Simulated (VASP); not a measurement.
**What goes wrong when the modes of EuCd2As2 are computed with a bad input**

Some phonon runs on EuCd2As2 get a fault in the input on purpose. Which of them show, and how? The starting structure is a computed structure from the Materials Project.

Calculated with VASP 6.6.1; Kohn-Sham DFT with plane waves and PAW; LDA.

## 1. The structure

The structure is trigonal, space group P-3m1 (No. 164). Conventional cell: a = 4.470 Å, b = 4.470 Å, c = 7.278 Å, α = 90.00°, β = 90.00°, γ = 120.00°. Eu has 6 As at 3.13 Å nearest. Nearest to Cd lie 4 As at 2.73 to 2.84 Å. As has 4 Cd at 2.73 to 2.84 Å and 3 Eu at 3.13 Å nearest. Farther neighbours are not listed.

## 2. Reference modes

The cell comes from a relaxation at this level, not shown (115.32 Å³).

INCAR reads:

```
SYSTEM = EuCd2As2
PREC = Accurate
ENCUT = 450
EDIFF = 1E-08
NELM = 150
ISMEAR = 1
SIGMA = 0.15
LREAL = .FALSE.
ALGO = Normal
GGA = CA
NBANDS = 39
ISPIN = 2
MAGMOM = 7 0 0 0 0
LASPH = .TRUE.
LMAXMIX = 6
AMIX = 0.2
BMIX = 1E-04
AMIX_MAG = 0.8
BMIX_MAG = 1E-04
LORBIT = 11
LWAVE = .FALSE.
LCHARG = .FALSE.
KPAR = 8
IBRION = 6
NFREE = 2
POTIM = 0.015
NSW = 1
ISIF = 2
```

POSCAR reads:

```
EuCd2As2
1.0
    4.3700716704      0.0000000000      0.0000000000
   -2.1850358352      3.7845930829      0.0000000000
    0.0000000000      0.0000000000      6.9728883448
Eu Cd As
1 2 2
Direct
    0.0000000000      0.0000000000      0.0000000000
    0.3333333333      0.6666666667      0.6369447375
    0.6666666667      0.3333333333      0.3630552625
    0.3333333333      0.6666666667      0.2358828810
    0.6666666667      0.3333333333      0.7641171190
```

KPOINTS reads:

```
Automatic mesh
0
Gamma
9 9 6
0 0 0
```

PAW data sets: Eu, Cd and As (PBE family, release 64).

Run with:

```sh
$ mpirun -np 8 vasp_std
```

Output:

```text
[banner, memory and clock lines left out]
running    8 mpi-ranks, on    1 nodes
 distrk:  each k-point on    1 cores,    8 groups
 distr:  one band on    1 cores,    1 groups

 POSCAR found type information on POSCAR EuCdAs
 POSCAR found :  3 types and       5 ions
|                                                                             |
|           W    W    AA    RRRRR   N    N  II  N    N   GGGG   !!!           |
|           W    W   A  A   R    R  NN   N  II  NN   N  G    G  !!!           |
|           W    W  A    A  R    R  N N  N  II  N N  N  G       !!!           |
|           W WW W  AAAAAA  RRRRR   N  N N  II  N  N N  G  GGG   !            |
|           WW  WW  A    A  R   R   N   NN  II  N   NN  G    G                |
|           W    W  A    A  R    R  N    N  II  N    N   GGGG   !!!           |
|                                                                             |
|     For optimal performance we recommend to set                             |
|       NCORE = 2 up to number-of-cores-per-socket                            |
|     NCORE specifies how many cores store one orbital (NPAR=cpu/NCORE).      |
|     This setting can greatly improve the performance of VASP for DFT.       |
|     The default, NCORE=1 might be grossly inefficient on modern             |
|     multi-core architectures or massively parallel machines. Do your        |
|     Unfortunately you need to use the default for GW and RPA                |
|     calculations (for HF NCORE is supported but not extensively tested      |
|     yet).                                                                   |
|                                                                             |

|                                                                             |
|               ----> ADVICE to this user running VASP <----                  |
|                                                                             |
|     You enforced a specific xc type in the INCAR file but a different       |
|     [... a line on the potential file left out ...]
|     I HOPE YOU KNOW WHAT YOU ARE DOING!                                     |
|                                                                             |

 LDA part: xc-table for (Slater(with rela. corr.)+CA(PZ))
 , standard interpolation
 POSCAR, INCAR and KPOINTS ok, starting setup
 FFT: planning ... GRIDC
 FFT: planning ... GRID_SOFT
 FFT: planning ... GRID
 WAVECAR not read
 entering main loop
       N       E                     dE             d eps       ncg     rms          rms(c)
DAV:   1     0.325961331145E+03    0.32596E+03   -0.20001E+04 14412   0.417E+03
DAV:   2     0.113910276785E+02   -0.31457E+03   -0.28593E+03 14753   0.537E+02
DAV:   3    -0.247779176795E+02   -0.36169E+02   -0.35482E+02 13674   0.119E+02
DAV:   4    -0.282589145855E+02   -0.34810E+01   -0.34600E+01 18883   0.255E+01
DAV:   5    -0.284331462727E+02   -0.17423E+00   -0.17411E+00 15198   0.691E+00    0.357E+01
DAV:   6    -0.286350703151E+02   -0.20192E+00   -0.33212E+00 16138   0.324E+01    0.205E+01
DAV:   7    -0.285777366984E+02    0.57334E-01   -0.13227E+00 14405   0.537E+00    0.127E+01
DAV:   8    -0.285640543726E+02    0.13682E-01   -0.46218E-01 15927   0.682E+00    0.602E+00
DAV:   9    -0.285303187937E+02    0.33736E-01   -0.32288E-01 15084   0.795E+00    0.394E+00
DAV:  10    -0.285277820327E+02    0.25368E-02   -0.53956E-02 15375   0.284E+00    0.106E+00
DAV:  11    -0.285203210242E+02    0.74610E-02   -0.32451E-02 16437   0.210E+00    0.915E-01
DAV:  12    -0.285174095242E+02    0.29115E-02   -0.13899E-02 15226   0.129E+00    0.428E-01
DAV:  13    -0.285172619953E+02    0.14753E-03   -0.21173E-03 15928   0.421E-01    0.275E-01
DAV:  14    -0.285171199795E+02    0.14202E-03   -0.72819E-04 15573   0.267E-01    0.150E-01
DAV:  15    -0.285171288028E+02   -0.88233E-05   -0.80683E-05 14683   0.637E-02    0.777E-02
DAV:  16    -0.285171167020E+02    0.12101E-04   -0.29231E-05 16567   0.578E-02    0.288E-02
DAV:  17    -0.285171151705E+02    0.15315E-05   -0.17573E-05 15852   0.450E-02    0.154E-02
DAV:  18    -0.285171150727E+02    0.97783E-07   -0.21684E-06 16194   0.950E-03    0.105E-02
DAV:  19    -0.285171149887E+02    0.84079E-07   -0.15435E-06 15613   0.173E-02    0.663E-03
DAV:  20    -0.285171149561E+02    0.32521E-07   -0.18494E-07 14991   0.359E-03    0.381E-03
DAV:  21    -0.285171149002E+02    0.55978E-07   -0.12348E-07 11765   0.448E-03    0.177E-03
DAV:  22    -0.285171148931E+02    0.70531E-08   -0.15883E-08  9444   0.166E-03
   1 F= -.28517115E+02 E0= -.28530154E+02  d E =0.391166E-01  mag=     6.9773
[... from here on, the cycles between the ionic steps are left out ...]
   2 F= -.28516691E+02 E0= -.28529730E+02  d E =0.391181E-01  mag=     6.9773
   3 F= -.28516691E+02 E0= -.28529730E+02  d E =0.391182E-01  mag=     6.9773
   4 F= -.28516542E+02 E0= -.28529577E+02  d E =0.391069E-01  mag=     6.9773
   5 F= -.28516542E+02 E0= -.28529577E+02  d E =0.391067E-01  mag=     6.9773
   6 F= -.28516580E+02 E0= -.28529619E+02  d E =0.391164E-01  mag=     6.9773
   7 F= -.28516580E+02 E0= -.28529619E+02  d E =0.391156E-01  mag=     6.9773
   8 F= -.28516672E+02 E0= -.28529689E+02  d E =0.390485E-01  mag=     6.9773
   9 F= -.28516625E+02 E0= -.28529685E+02  d E =0.391791E-01  mag=     6.9772
  10 F= -.28516418E+02 E0= -.28529456E+02  d E =0.391136E-01  mag=     6.9773
  11 F= -.28516419E+02 E0= -.28529456E+02  d E =0.391137E-01  mag=     6.9773
  12 F= -.28516523E+02 E0= -.28529669E+02  d E =0.394387E-01  mag=     6.9774
 Finite differences progress:
  Degree of freedom:   6/  6
  Displacement:        1/  2
  Total:              11/ 12
 bond charge predicted
       N       E                     dE             d eps       ncg     rms          rms(c)
DAV:   1    -0.285153115750E+02    0.12115E-02   -0.40928E-01  9840   0.178E+00    0.293E-01
DAV:   2    -0.285166549578E+02   -0.13434E-02   -0.17060E-02 14874   0.747E-01    0.281E-01
DAV:   3    -0.285166188235E+02    0.36134E-04   -0.57112E-04 16070   0.188E-01    0.221E-01
DAV:   4    -0.285165733043E+02    0.45519E-04   -0.94915E-05 16218   0.845E-02    0.166E-01
DAV:   5    -0.285165444985E+02    0.28806E-04   -0.14498E-04 13728   0.116E-01    0.736E-02
DAV:   6    -0.285165437402E+02    0.75826E-06   -0.37163E-05 14749   0.712E-02    0.434E-02
DAV:   7    -0.285165406380E+02    0.31022E-05   -0.70333E-06 16517   0.270E-02    0.870E-03
DAV:   8    -0.285165399109E+02    0.72715E-06   -0.28385E-06 14091   0.918E-03    0.653E-03
DAV:   9    -0.285165398732E+02    0.37622E-07   -0.54061E-07 15634   0.561E-03    0.377E-03
DAV:  10    -0.285165398603E+02    0.12898E-07   -0.32698E-08 12097   0.132E-03    0.277E-03
DAV:  11    -0.285165398501E+02    0.10254E-07   -0.33439E-08 11141   0.155E-03    0.122E-03
DAV:  12    -0.285165398489E+02    0.12196E-08   -0.85983E-09  7160   0.115E-03
  13 F= -.28516540E+02 E0= -.28529460E+02  d E =0.387606E-01  mag=     6.9771
 Finite differences progress:
  Degree of freedom:   6/  6
  Displacement:        2/  2
  Total:              12/ 12
```

Run time: 16 min. Hardware: 8 MPI ranks of Intel Xeon 6975P-C (Granite Rapids), shared host; peak memory 17 GiB; 1.7 h of CPU time.

Lines that name or quote the potential files are left out of all logs, and their timing lines are given in words.

(Continued in part 2 of 3.)

[Lines on the potential files, build, host, timing and source positions are cut from VASP's logs without a mark.]

[Logs are printed without paths, hosts, clocks, repeated set-up lines and the standing remarks that a program may print on its own settings, such as how far it seeks lower states.]

[Hosts, paths, dates, database ids (printed as entryN), source tags and the programs' standing remarks are cut or masked in the printed files.]
